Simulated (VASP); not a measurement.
# HgTe, energy along a vibration (SMASS = -2): which settings are enough?

HgTe, F-43m (no. 216), atoms displaced along the mode, 2 atoms in the cell. LDA, energy along a line of displacements; PAW potentials Hg, Te (LDA set). VASP 6.6.1.

Wanted: harmonic frequency within 1 %.

Space group without the displacement: F-43m (no. 216); Mode: optical mode at Gamma along [111].

POSCAR of the starting run:
```
HgTe
1.0
    0.0000000000      3.2145000000      3.2145000000
    3.2145000000      0.0000000000      3.2145000000
    3.2145000000      3.2145000000      0.0000000000
Hg Te
1 1
Direct
   -0.0027932423     -0.0027932423     -0.0027932423
    0.2543910820      0.2543910820      0.2543910820

    0.0044894388   0.0044894388   0.0044894388
   -0.0070575666  -0.0070575666  -0.0070575666
```

The series start from k mesh: 4 × 4 × 4; Cutoff (eV): 310; Step along the mode (Å): 0.02; Electronic threshold (eV): 1e-7. Each series keeps the choices made before it, and each single choice may use up half of a tolerance.

## k mesh

| k mesh | Harmonic frequency (THz) | Time (s) |
|---|---|---|
| 2 × 2 × 2 | 3.505 | 12 |
| 3 × 3 × 3 | 3.473 | 15 |
| 4 × 4 × 4 | 3.509 | 31 |
| 5 × 5 × 5 | 3.537 | 46 |
| 7 × 7 × 7 (reference) | 3.562 | 113 |

## Cutoff (eV)

| Cutoff (eV) | Harmonic frequency (THz) | Time (s) |
|---|---|---|
| 170 | 3.588 | 47 |
| 200 | 3.497 | 49 |
| 240 | 3.549 | 52 |
| 280 | 3.557 | 112 |
| 310 | 3.562 | 113 |
| 360 (reference) | 3.563 | 121 |

## Electronic threshold (eV)

| Electronic threshold (eV) | Harmonic frequency (THz) | Time (s) |
|---|---|---|
| 0.001 | 3.556 | 36 |
| 0.0001 | 3.556 | 39 |
| 1e-5 | 3.556 | 40 |
| 1e-6 | 3.556 | 49 |
| 1e-7 | 3.556 | 58 |
| 1e-8 (reference) | 3.556 | 65 |

## Question

The rows run from the loosest to the tightest. For each series: choose the loosest value from which every tighter one stays within half of the tolerance.

## Answer

- k mesh: 7 × 7 × 7, the tightest run, since the next looser one is off by more than half of the tolerance (convergence isn't shown beyond it)
- Cutoff (eV): 240
- Electronic threshold (eV): 0.001

Also changed on the way: Step along the mode (Å): 0.04.

## All choices together

| Input | Harmonic frequency (THz) | Time (s) |
|---|---|---|
| defaults on a coarse mesh (naive) | 3.578 | 3.9 |
| chosen settings | 3.556 | 36 |
| reference settings throughout | 3.561 | 133 |

The chosen settings stay within the tolerance of the reference run, but the reference itself isn't shown to be converged in: k mesh.

## The input

INCAR:
```
GGA      = CA             # functional
PREC     = Accurate       # precision mode
ENCUT    = 240            # plane-wave cutoff, eV
EDIFF    = 0.001          # SCF threshold, eV
ALGO     = Normal         # electronic algorithm
LREAL    = F              # projectors in reciprocal space
LASPH    = T              # aspherical terms in the spheres
ISMEAR   = 0              # smearing method
SIGMA    = 0.03           # smearing width, eV
ISYM     = 0            
LWAVE    = F              # write WAVECAR
LCHARG   = F              # write CHGCAR
IBRION   = 0              # ionic algorithm
SMASS    = -2           
POTIM    = 1              # step
NSW      = 9              # ionic steps
NELMIN   = 4            
IWAVPR   = 11           
KPAR     = 2             
```

KPOINTS:
```
Automatic mesh
0
Gamma
  7 7 7
  0 0 0
```

POSCAR:
```
HgTe
1.0
    0.0000000000      3.2145000000      3.2145000000
    3.2145000000      0.0000000000      3.2145000000
    3.2145000000      3.2145000000      0.0000000000
Hg Te
1 1
Direct
   -0.0055864847     -0.0055864847     -0.0055864847
    0.2587821641      0.2587821641      0.2587821641

    0.0089788775   0.0089788775   0.0089788775
   -0.0141151332  -0.0141151332  -0.0141151332
```

Commands:
```
cat potpaw_LDA.64/Hg/POTCAR potpaw_LDA.64/Te/POTCAR > POTCAR
mpirun -np 2 vasp_std > vasp.out
```

The naive input happens to agree within the tolerance here, in 3.9 s.

Limits: NELMIN = 4 forces that many electronic steps, so a loose EDIFF looks better here than it is.

The chosen input took VASP 6.6.1 36 s on 2 cores (Intel Xeon Platinum 8259CL @ 2.50GHz (Skylake/Cascade Lake)), a shared host.
